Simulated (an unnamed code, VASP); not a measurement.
**InSe: VASP beside the unnamed code**

Aim: how closely do two programs agree when they are given the same cell, functional and k mesh? The cell is taken from a series of VASP runs on this material, whose earlier steps may have relaxed, scaled or displaced it; both programs get it as it stands.

Method: plane waves, with VASP 6.6.1 beside it; band structure at LDA, band structure at PBE and band structure at LDA, spin-orbit coupling, in the unnamed code.

### 1. The starting structure

The structure is trigonal, space group R3m (No. 160). Conventional cell: a = 4.000 Å, b = 4.000 Å, c = 24.950 Å, α = 90.00°, β = 90.00°, γ = 120.00°. Nearest to In lie 3 Se at 2.63 Å and 1 In at 2.76 Å. Nearest to Se lie 3 In at 2.63 Å. Se has 3 In at 2.63 Å nearest. Farther neighbours and most contacts between anions are not listed.

As a file:

```xyz
4
Lattice="2.0000 1.1547 8.3167 -2.0000 1.1547 8.3167 0.0000 -2.3094 8.3167" Properties=species:S:1:pos:R:3 pbc="T T T"
In    0.0000    0.0000   22.1714
In    0.0000    0.0000   24.9291
Se    0.0000    0.0000    4.2763
Se    0.0000    0.0000    9.5586
```

### 2. VASP: band structure, LDA

Levels along a path test the potential and the projectors away from the mesh points.

Lines of VASP's logs that name or quote its potential files are left out.

Input file INCAR:

```
SYSTEM = InSe
PREC = Accurate
ENCUT = 350
EDIFF = 1E-06
NELM = 100
ISMEAR = 0
SIGMA = 0.03
LREAL = .FALSE.
ALGO = Normal
GGA = CA
NBANDS = 33
LORBIT = 11
LWAVE = .FALSE.
LCHARG = .FALSE.
KPAR = 8
LASPH = .TRUE.
```

Input file POSCAR:

```
InSe
1.0
    2.0000000000      1.1547005384      8.3166666667
   -2.0000000000      1.1547005384      8.3166666667
    0.0000000000     -2.3094010768      8.3166666667
In Se
2 2
Direct
    0.8886320810      0.8886320810      0.8886320810
    0.9991623612      0.9991623612      0.9991623612
    0.1713962895      0.1713962895      0.1713962895
    0.3831092683      0.3831092683      0.3831092683
```

Input file KPOINTS:

```
Automatic mesh
0
Gamma
6 6 6
0 0 0
```

Input file KPOINTS_OPT:

```
Line mode
10
Line-mode
Reciprocal
  0.00000000   0.00000000   0.00000000 GAMMA
  0.50000000   0.00000000   0.00000000 L

  0.50000000   0.00000000   0.00000000 L
  0.50000000   0.17951802  -0.17951802 B1

  0.82048198   0.50000000   0.17951802 B
  0.50000000   0.50000000   0.50000000 Z

  0.50000000   0.50000000   0.50000000 Z
  0.00000000   0.00000000   0.00000000 GAMMA

  0.00000000   0.00000000   0.00000000 GAMMA
  0.33975901   0.00000000  -0.33975901 X

  0.66024099   0.33975901   0.00000000 Q
  0.50000000   0.50000000   0.00000000 F

  0.50000000   0.50000000   0.00000000 F
  0.66024099   0.66024099   0.17951802 P1

  0.66024099   0.66024099   0.17951802 P1
  0.50000000   0.50000000   0.50000000 Z

  0.50000000   0.00000000   0.00000000 L
  0.82048198   0.33975901   0.33975901 P
```

The projector-augmented-wave data sets are In_d and Se (LDA family, release 64).

Run with:

```console
mpirun -np 8 vasp_std
```

Numbers of over 12 decimals in the logs are rounded to 6 here.

Log:

```text
[banner, memory and clock lines left out]
running    8 mpi-ranks, on    1 nodes
 distrk:  each k-point on    1 cores,    8 groups
 distr:  one band on    1 cores,    1 groups

 POSCAR found type information on POSCAR InSe
 POSCAR found :  2 types and       4 ions
|                                                                             |
|           W    W    AA    RRRRR   N    N  II  N    N   GGGG   !!!           |
|           W    W   A  A   R    R  NN   N  II  NN   N  G    G  !!!           |
|           W    W  A    A  R    R  N N  N  II  N N  N  G       !!!           |
|           W WW W  AAAAAA  RRRRR   N  N N  II  N  N N  G  GGG   !            |
|           WW  WW  A    A  R   R   N   NN  II  N   NN  G    G                |
|           W    W  A    A  R    R  N    N  II  N    N   GGGG   !!!           |
|                                                                             |
|     For optimal performance we recommend to set                             |
|       NCORE = 2 up to number-of-cores-per-socket                            |
|     NCORE specifies how many cores store one orbital (NPAR=cpu/NCORE).      |
|     This setting can greatly improve the performance of VASP for DFT.       |
|     The default, NCORE=1 might be grossly inefficient on modern             |
|     multi-core architectures or massively parallel machines. Do your        |
|     Unfortunately you need to use the default for GW and RPA                |
|     calculations (for HF NCORE is supported but not extensively tested      |
|     yet).                                                                   |
|                                                                             |

 LDA part: xc-table for (Slater(with rela. corr.)+CA(PZ))
 , standard interpolation
 POSCAR, INCAR and KPOINTS ok, starting setup
 FFT: planning ... GRIDC
 FFT: planning ... GRID_SOFT
 FFT: planning ... GRID
 WAVECAR not read
 entering main loop
       N       E                     dE             d eps       ncg     rms          rms(c)
DAV:   1     0.307968827443E+03    0.30797E+03   -0.13126E+04  2136   0.963E+02
DAV:   2     0.181234167042E+02   -0.28985E+03   -0.27574E+03  2200   0.295E+02
DAV:   3    -0.156510552414E+02   -0.33774E+02   -0.33231E+02  2582   0.114E+02
DAV:   4    -0.170847900325E+02   -0.14337E+01   -0.14306E+01  2512   0.246E+01
DAV:   5    -0.171551180956E+02   -0.70328E-01   -0.70319E-01  3288   0.497E+00    0.697E+00
DAV:   6    -0.167030904366E+02    0.45203E+00   -0.63681E-01  3004   0.119E+01    0.427E+00
DAV:   7    -0.166580954446E+02    0.44995E-01   -0.26701E-01  2855   0.311E+00    0.109E+00
DAV:   8    -0.166526129092E+02    0.54825E-02   -0.23538E-02  3277   0.143E+00    0.534E-01
DAV:   9    -0.166518184642E+02    0.79445E-03   -0.39112E-03  2798   0.372E-01    0.140E-01
DAV:  10    -0.166518359874E+02   -0.17523E-04   -0.21546E-04  2911   0.868E-02    0.742E-02
DAV:  11    -0.166518501118E+02   -0.14124E-04   -0.43520E-05  2910   0.509E-02    0.183E-02
DAV:  12    -0.166518459462E+02    0.41657E-05   -0.10543E-05  2989   0.275E-02    0.129E-02
DAV:  13    -0.166518465108E+02   -0.56460E-06   -0.18440E-06  2066   0.594E-03
   1 F= -.16651847E+02 E0= -.16651847E+02  d E =-.809987E-09
 Start KPOINTS_OPT (optional k-point list driver)
k-point batch [1-32\90]
       N       E                     dE             ncg
DAV:   1     0.300961433245E+04   -0.18429E+05     2120
DAV:   2    -0.620043487978E+04   -0.92100E+04     2168
DAV:   3    -0.731624981008E+04   -0.11158E+04     2599
DAV:   4    -0.736482894228E+04   -0.48579E+02     2568
DAV:   5    -0.736706328744E+04   -0.22343E+01     3280
DAV:   6    -0.736709229408E+04   -0.29007E-01     2614
DAV:   7    -0.736709440500E+04   -0.21109E-02     3256
DAV:   8    -0.736709442974E+04   -0.24733E-04     2702
DAV:   9    -0.736709443035E+04   -0.61566E-06     1712
[...]
k-point batch [65-90\90]
       N       E                     dE             ncg
DAV:   1     0.824149115980E+04   -0.18110E+05     1716
DAV:   2     0.814616956159E+03   -0.74269E+04     1741
DAV:   3    -0.519132086280E+02   -0.86653E+03     2049
DAV:   4    -0.884941465416E+02   -0.36581E+02     2120
DAV:   5    -0.902997819088E+02   -0.18056E+01     2664
DAV:   6    -0.903271040664E+02   -0.27322E-01     2159
DAV:   7    -0.903284056165E+02   -0.13016E-02     2568
DAV:   8    -0.903284281579E+02   -0.22541E-04     2192
DAV:   9    -0.903284287361E+02   -0.57820E-06     1424
```

Hardware: 8 MPI ranks of AMD EPYC 7R43 (Zen 3), shared host.

From OUTCAR (step 2):

```text
ion  position               nearest neighbor table
   1  0.889  0.889  0.889-   3 2.63   3 2.63   3 2.63   2 2.76
   2  0.999  0.999  0.999-   4 2.63   4 2.63   4 2.63   1 2.76
   3  0.171  0.171  0.171-   1 2.63   1 2.63   1 2.63
   4  0.383  0.383  0.383-   2 2.63   2 2.63   2 2.63

  LATTYP: Found a trigonal (rhomboedric) cell.
 ALAT       =     8.6313543421
 COS(alpha) =     0.8926178500

 Subroutine GETGRP returns: Found  6 space group operations
 (whereof  6 operations were pure point group operations)

The static configuration has the point symmetry C_3v.

 Found     32 irreducible k-points:

   k-points           NKPTS =     32   k-points in BZ     NKDIM =     32   number of bands    NBANDS=     33

   dimension x,y,z NGX =    54 NGY =   54 NGZ =   54
   dimension x,y,z NGXF=   108 NGYF=  108 NGZF=  108

   ENCUT  =  350.0 eV  25.72 Ry    5.07 a.u.  13.17 13.17 13.17*2*pi/ulx,y,z

   NELECT =      38.0000    total number of electrons

 k-points in reciprocal lattice and weights: Automatic mesh
   0.00000000  0.00000000  0.00000000       0.005
   0.16666667  0.00000000 -0.00000000       0.028
   0.33333333  0.00000000  0.00000000       0.028
   0.50000000  0.00000000  0.00000000       0.014
   0.16666667  0.16666667 -0.00000000       0.028
   0.33333333  0.16666667  0.00000000       0.056
   0.50000000  0.16666667  0.00000000       0.056
  -0.33333333  0.16666667  0.00000000       0.056
  -0.16666667  0.16666667  0.00000000       0.028
[...]
-0.33333333  0.50000000  0.33333333       0.028
   0.50000000  0.50000000  0.50000000       0.005

 average (electrostatic) potential at core
       1 -96.5580       2 -96.5589       3 -60.2261       4 -60.2270

 E-fermi :   4.2376

 k-point     1 :       0.0000    0.0000    0.0000
  band No.  band energies     occupation
    ...
     15       2.4862      2.00000
     16       2.7574      2.00000
     17       2.7574      2.00000
     18       2.8557      2.00000
     19       2.8557      2.00000
     20       5.6842      0.00000
     21       6.0266      0.00000
     22       8.3153      0.00000
     23       8.3153      0.00000
     24       9.3140      0.00000
    ...

 k-point     2 :       0.1667    0.0000   -0.0000
  band No.  band energies     occupation
    ...
     15       1.2767      2.00000
     16       2.2502      2.00000
     17       2.4262      2.00000
     18       2.5703      2.00000
     19       3.0129      2.00000
     20       6.1502      0.00000
     21       6.6650      0.00000
     22       7.6815      0.00000
     23       8.5522      0.00000
     24       8.5653      0.00000
    ...

 k-point     3 :       0.3333    0.0000    0.0000
  band No.  band energies     occupation
    ...
     15       0.1580      2.00000
     16       1.9149      2.00000
     17       1.9871      2.00000
     18       2.0461      2.00000
     19       2.8425      2.00000
     20       5.4683      0.00000
     21       6.0650      0.00000
     22       7.7825      0.00000
     23       8.2481      0.00000
     24       8.7771      0.00000
    ...

  Total       -0.7262138     -0.7262138     -0.7323494     -0.0000000     -0.0000000      0.0000000
  in kB      -10.0966011    -10.0966011    -10.1819045     -0.0000000     -0.0000000      0.0000000
  external PRESSURE =     -10.1250356 kB  Pullay stress =       0.0000000 kB

  energy-cutoff  :      350.00
  volume of cell :      115.24
      direct lattice vectors                 reciprocal lattice vectors
     2.000000000  1.154700538  8.316666667     0.250000000  0.144337567  0.040080160
    -2.000000000  1.154700538  8.316666667    -0.250000000  0.144337567  0.040080160
     0.000000000 -2.309401077  8.316666667     0.000000000 -0.288675135  0.040080160

 POSITION                                       TOTAL-FORCE (eV/Angst)
 -----------------------------------------------------------------------------------
      0.00000      0.00000     22.17137         0.000000     -0.000000      0.002630
      0.00000      0.00000     24.92910         0.000000     -0.000000      0.000109
      0.00000      0.00000      4.27634         0.000000     -0.000000     -0.000569
      0.00000      0.00000      9.55858         0.000000      0.000000     -0.002170
 -----------------------------------------------------------------------------------
    total drift:                               -0.000000      0.000000     -0.000041

  FREE ENERGIE OF THE ION-ELECTRON SYSTEM (eV)
  ---------------------------------------------------
  free  energy   TOTEN  =       -16.6518465108 eV

  energy  without entropy=      -16.6518465099  energy(sigma->0) =      -16.65184651

 total charge
# of ion       s       p       d       tot
------------------------------------------
    1        0.875   0.695   9.881  11.452
    2        0.875   0.694   9.881  11.450
    3        1.478   2.330   0.024   3.832
    4        1.478   2.329   0.024   3.831
--------------------------------------------------
tot          4.707   6.048  19.810  30.565

[... 3 further parts left out ...]
```

The run ends at a pressure of -1.01 GPa, with forces up to 0.0026 eV/Å.

### 3. The unnamed code: band structure, LDA

The unnamed code runs on its default PAW (the set named soft_2) files.

The same cell, functional (in two slightly different forms), mesh and smearing now go to the unnamed code, which takes its cutoff from its data sets.

Input file input.yaml:

```yaml
crystal:
  lattice:
    - [2.0, 1.1547005384, 8.3166666667]
    - [-2.0, 1.1547005384, 8.3166666667]
    - [0.0, -2.3094010768, 8.3166666667]
  atoms:
    - { symbol: In, position: [0.888632081, 0.888632081, 0.888632081] }
    - { symbol: In, position: [0.9991623612, 0.9991623612, 0.9991623612] }
    - { symbol: Se, position: [0.1713962895, 0.1713962895, 0.1713962895] }
    - { symbol: Se, position: [0.3831092683, 0.3831092683, 0.3831092683] }
hamiltonian:
  xc: lda
  pseudopotentials: { kind: paw }
kpoints:
  mp_grid: { grid: [6, 6, 6] }
  band_path:
    path:
      - [0.0, 0.0, 0.0]
      - [0.16667, 0.0, 0.0]
      - [0.33333, 0.0, 0.0]
      - [0.5, 0.0, 0.0]
      - [0.5, 0.03989, -0.03989]
      - [0.5, 0.09973, -0.09973]
      - [0.5, 0.15957, -0.15957]
      - [0.78487, 0.5, 0.21513]
      - [0.67805, 0.5, 0.32195]
      - [0.57122, 0.5, 0.42878]
      - [0.5, 0.5, 0.5]
      - [0.33333, 0.33333, 0.33333]
      - [0.16667, 0.16667, 0.16667]
      - [0.0, 0.0, 0.0]
      - [0.0755, 0.0, -0.0755]
      - [0.22651, 0.0, -0.22651]
      - [0.33976, 0.0, -0.33976]
      - [0.62463, 0.37537, 0.0]
      - [0.57122, 0.42878, 0.0]
      - [0.5178, 0.4822, 0.0]
      - [0.5178, 0.5178, 0.01995]
      - [0.57122, 0.57122, 0.07979]
      - [0.62463, 0.62463, 0.13963]
      - [0.66024, 0.66024, 0.17952]
      - [0.60683, 0.60683, 0.28635]
      - [0.55341, 0.55341, 0.39317]
      - [0.5, 0.5, 0.5]
      - [0.57122, 0.0755, 0.0755]
      - [0.67805, 0.18876, 0.18876]
      - [0.82048, 0.33976, 0.33976]
    npoints: 1
scf:
  occupations: { method: gaussian, width: 0.03 }
  n_extra_bands: 8
output:
  forces: true
  stress: true
  eigenvalues: true
```

Run with:

```console
dft run input.yaml --threads 2 --pin off --max-ram 4608MiB --backend cpu --events-out ev --progress --plain --runs-dir out
```

Log:

```text
basis.fft_grid_basis auto: the FFT boxes are laid along the combinations [[1, 0, -1], [0, 1, -1], [0, 0, 1]] of the cell's own vectors, 4.000, 4.000 and 8.631 Å long. The dense box has 27×27×60 points. Along the cell's own vectors, as sized, it would have 60×60×60, 4.94 times as many. Of the 6 symmetry operations that the crystal satisfies within crystal.symmetry.tolerance (time reversal apart; of a slab, those that  [...]
scf.n_extra_bands = 8 over 29 filled bands (N_el = 58.0): the run solves 37 bands
Engine: dft, aarch64-unknown-linux-gnu
Pseudopotentials: kind: paw
Pseudopotential: In, paw, valence charge 13, recommended cutoff 420 eV (normal), In.paw
Pseudopotential: Se, paw, valence charge 16, recommended cutoff 420 eV (normal), Se.paw
Functional definition: SPW92
  exchange = slater_x
  correlation = pw_c
Crystal: 4 atoms, lattice volume = 115.239 Å³
Basis set: ecut = 420 eV, 2283 PW (Γ), FFT grids on a1−a3, a2−a3, a3
Bands: 37, of which v1, the nominal top of the filled ones, is band 29 counted from 1 (28 counted from 0)
Symmetry: 6 space group operations
Space group: R3m (ITA 160), of the structure as read, at distance tolerance 4.9e-5 Å
k-points: 32 of 216 (time reversal used)
Non-local potential: In, projectors of the file, l = 0: 2, l = 1: 2, l = 2: 2, l = 3: 2
Non-local potential: Se, projectors of the file, l = 0: 2, l = 1: 2, l = 2: 3, l = 3: 1
PAW form: soft (Blöchl's): semilocal exchange-correlation on the pseudo side does not see the compensation charge
PAW frozen core: In, regenerated for the run's functional, and the local potential with it (the file was generated under x = pbe(κ = 0.804, μ = 0.219515), c = pbe(β = 0.066725))
PAW frozen core: Se, regenerated for the run's functional, and the local potential with it (the file was generated under x = pbe(κ = 0.804, μ = 0.219515), c = pbe(β = 0.066725))
PAW one-centre angular grid: In, 590 points (default); XC on 64 Gauss nodes
PAW one-centre angular grid: Se, 590 points (default); XC on 64 Gauss nodes
Initial density: superposition of atomic densities (neutral atoms: chi_scale 0, normalization atom), corrected by the library's trained network
Initial wavefunctions: pseudopotential atomic-orbital guess
Functional: x = slater, c = lda
SCF iter   1: F=—  HF=-21682.749693 eV  |F-HF|=—  |Δ(HF+E_count)|=         —  Δρ=6.81e-3  dr2=5.63e-2  ethr=1.77e-3  ⟨swp⟩=6.7  Hψ=5217  notcnv=0  defer=3
preconditioner: auto → Resta (q_TF=auto, 2.433 Å⁻¹)  ε∞=3.1  [insulator: Δε(μ)=0.179 eV  Ē_g=14.674 eV  σ=0.030 eV  W_gap=1.00  n_scr=30 (ndim 8)  ℏωp=21.3 eV  f_vac=0.080  D(μ)=0.00/eV (n_scr^D=0)  ε∞_Penn≈3.1]
SCF iter   2: F=—  HF=-21682.735688 eV  |F-HF|=—  |Δ(HF+E_count)|=   1.40e-2  Δρ=2.82e-3  dr2=5.05e-3  ethr=9.71e-5  ⟨swp⟩=4.0  Hψ=2271  notcnv=0  defer=84
SCF iter   3: F=—  HF=-21682.734635 eV  |F-HF|=—  |Δ(HF+E_count)|=   1.05e-3  Δρ=9.79e-4  dr2=8.90e-4  ethr=8.71e-6  ⟨swp⟩=2.0  Hψ=1420  notcnv=0  defer=84
SCF iter   4: F=—  HF=-21682.734517 eV  |F-HF|=—  |Δ(HF+E_count)|=   1.18e-4  Δρ=2.61e-4  dr2=6.63e-5  ethr=1.53e-6  ⟨swp⟩=1.9  Hψ=1226  notcnv=0  defer=84
SCF iter   5: F=—  HF=-21682.734523 eV  |F-HF|=—  |Δ(HF+E_count)|=   5.56e-6  Δρ=4.78e-5  dr2=2.70e-6  ethr=1.14e-7  ⟨swp⟩=2.0  Hψ=1239  notcnv=0  defer=84
SCF iter   6: F=—  HF=-21682.734524 eV  |F-HF|=—  |Δ(HF+E_count)|=   1.14e-6  Δρ=9.30e-6  dr2=1.35e-7  ethr=4.66e-9  ⟨swp⟩=2.1  Hψ=1359  notcnv=0  defer=84
SCF iter   7: F=-21682.734524 eV  HF=-21682.734524 eV  |F-HF|=1.20e-9  |Δ(HF+E_count)|=   3.97e-8  Δρ=2.84e-6  dr2=1.18e-8  ethr=1.72e-10  ⟨swp⟩=9.1  Hψ=5038  notcnv=0
SCF 1 converged in 7 iterations: F = -21682.734524 eV  dr2 = 1.18e-8
  greatest PAW one-centre occupation: 1.000 electrons in one spin orbital (limit 2), on the Se atom at site 2 (counted from 0), in its partial waves of l = 2
NSCF: frozen V_eff on 30 k-points
SCF converged after 7 iterations
Free energy (F): -21682.734524 eV
Harris-Foulkes:  -21682.734524 eV  (|F-HF|=1.20e-9)
Internal energy: -21682.734524 eV  (E = F + TS)
E sigma→0 (E₀):  -21682.734524 eV
Fermi energy:    7.291875 eV
--- Per-component energies (eV) ---
  E_band       = -925.231077
  E_kinetic    = 725.805220
  E_local      = -7877.528021  (includes V_loc(G=0)·N_el)
  E_nonlocal   = -437.817206
  E_hartree    = 3621.649602
  E_xc         = -633.822543
  E_vxc        = -398.640882  (∫ρ·V_xc dr)
  E_paw        = -11685.176895  (= ΣΔE_a)
  E_vpaw       = -180.353902  (= ΣTr[D̂ρ^β])
  E_aug_tail   = -0.001176  (compensation charges beyond the density's cutoff)
  E_ewald      = -5400.847302
  E_core_change = 5.003797  (= ΣΔE_core)
  E_smearing   = -0.000000  (= −TS)
  E_closure    = -0.000000  (closes the sum)
  Σ components = -21682.734524   (vs F -21682.734524, Δ=0.00e0)
--- Forces (eV/Å), atoms counted from 1 ---
  atom   1  In    -0.00000000    -0.00000000    -0.01127248
  atom   2  In    -0.00000000    -0.00000000     0.01442532
  atom   3  Se     0.00000000     0.00000000     0.02681855
  atom   4  Se     0.00000000     0.00000000    -0.02999247
  max |Σ_I F_I| component: 2.11e-5 eV/Å
--- Stress (GPa, compression-positive) ---
       -0.915677      -0.000000       0.000000
       -0.000000      -0.915677       0.000000
        0.000000       0.000000      -0.942184
  P = ⅓ Tr σ = -0.9245 GPa (-9.245 kbar)
--- Band table (eV; the first three rows and the last of 32) ---
  k-point 0: bands = [... 25 lower, 5.8284, 5.8284, 5.9271, 5.9271, 8.7476, 9.0862, 11.3903, 11.3903, ... 4 higher]
  k-point 1: bands = [... 25 lower, 5.3200, 5.4981, 5.6426, 6.0785, 9.2045, 9.7314, 10.7454, 11.6302, ... 4 higher]
  k-point 2: bands = [... 25 lower, 4.9879, 5.0510, 5.1197, 5.9041, 8.5374, 9.1185, 10.8581, 11.3199, ... 4 higher]
  k-point 31: bands = [... 25 lower, 5.7495, 6.0142, 6.0142, 7.1925, 7.3912, 9.1346, 11.2996, 11.2996, ... 4 higher]
```

The job ended after 16 s (2 threads of Arm Neoverse N1, shared host; peak memory 0.39 GiB).

Reading the cycles: dr2 is the Hartree energy of the density residual (eV), the measure of convergence; HF is the Harris–Foulkes estimate of the energy, which meets the free energy F at convergence.

(Continued in part 2 of 3.)

[Lines on the potential files, build, host, timing and source positions are cut from VASP's logs without a mark.]

[Logs are printed without paths, hosts, clocks, repeated set-up lines and the standing remarks that a program may print on its own settings, such as how far it seeks lower states.]

[Hosts, paths, dates, database ids (printed as entryN), source tags and the programs' standing remarks are cut or masked in the printed files.]
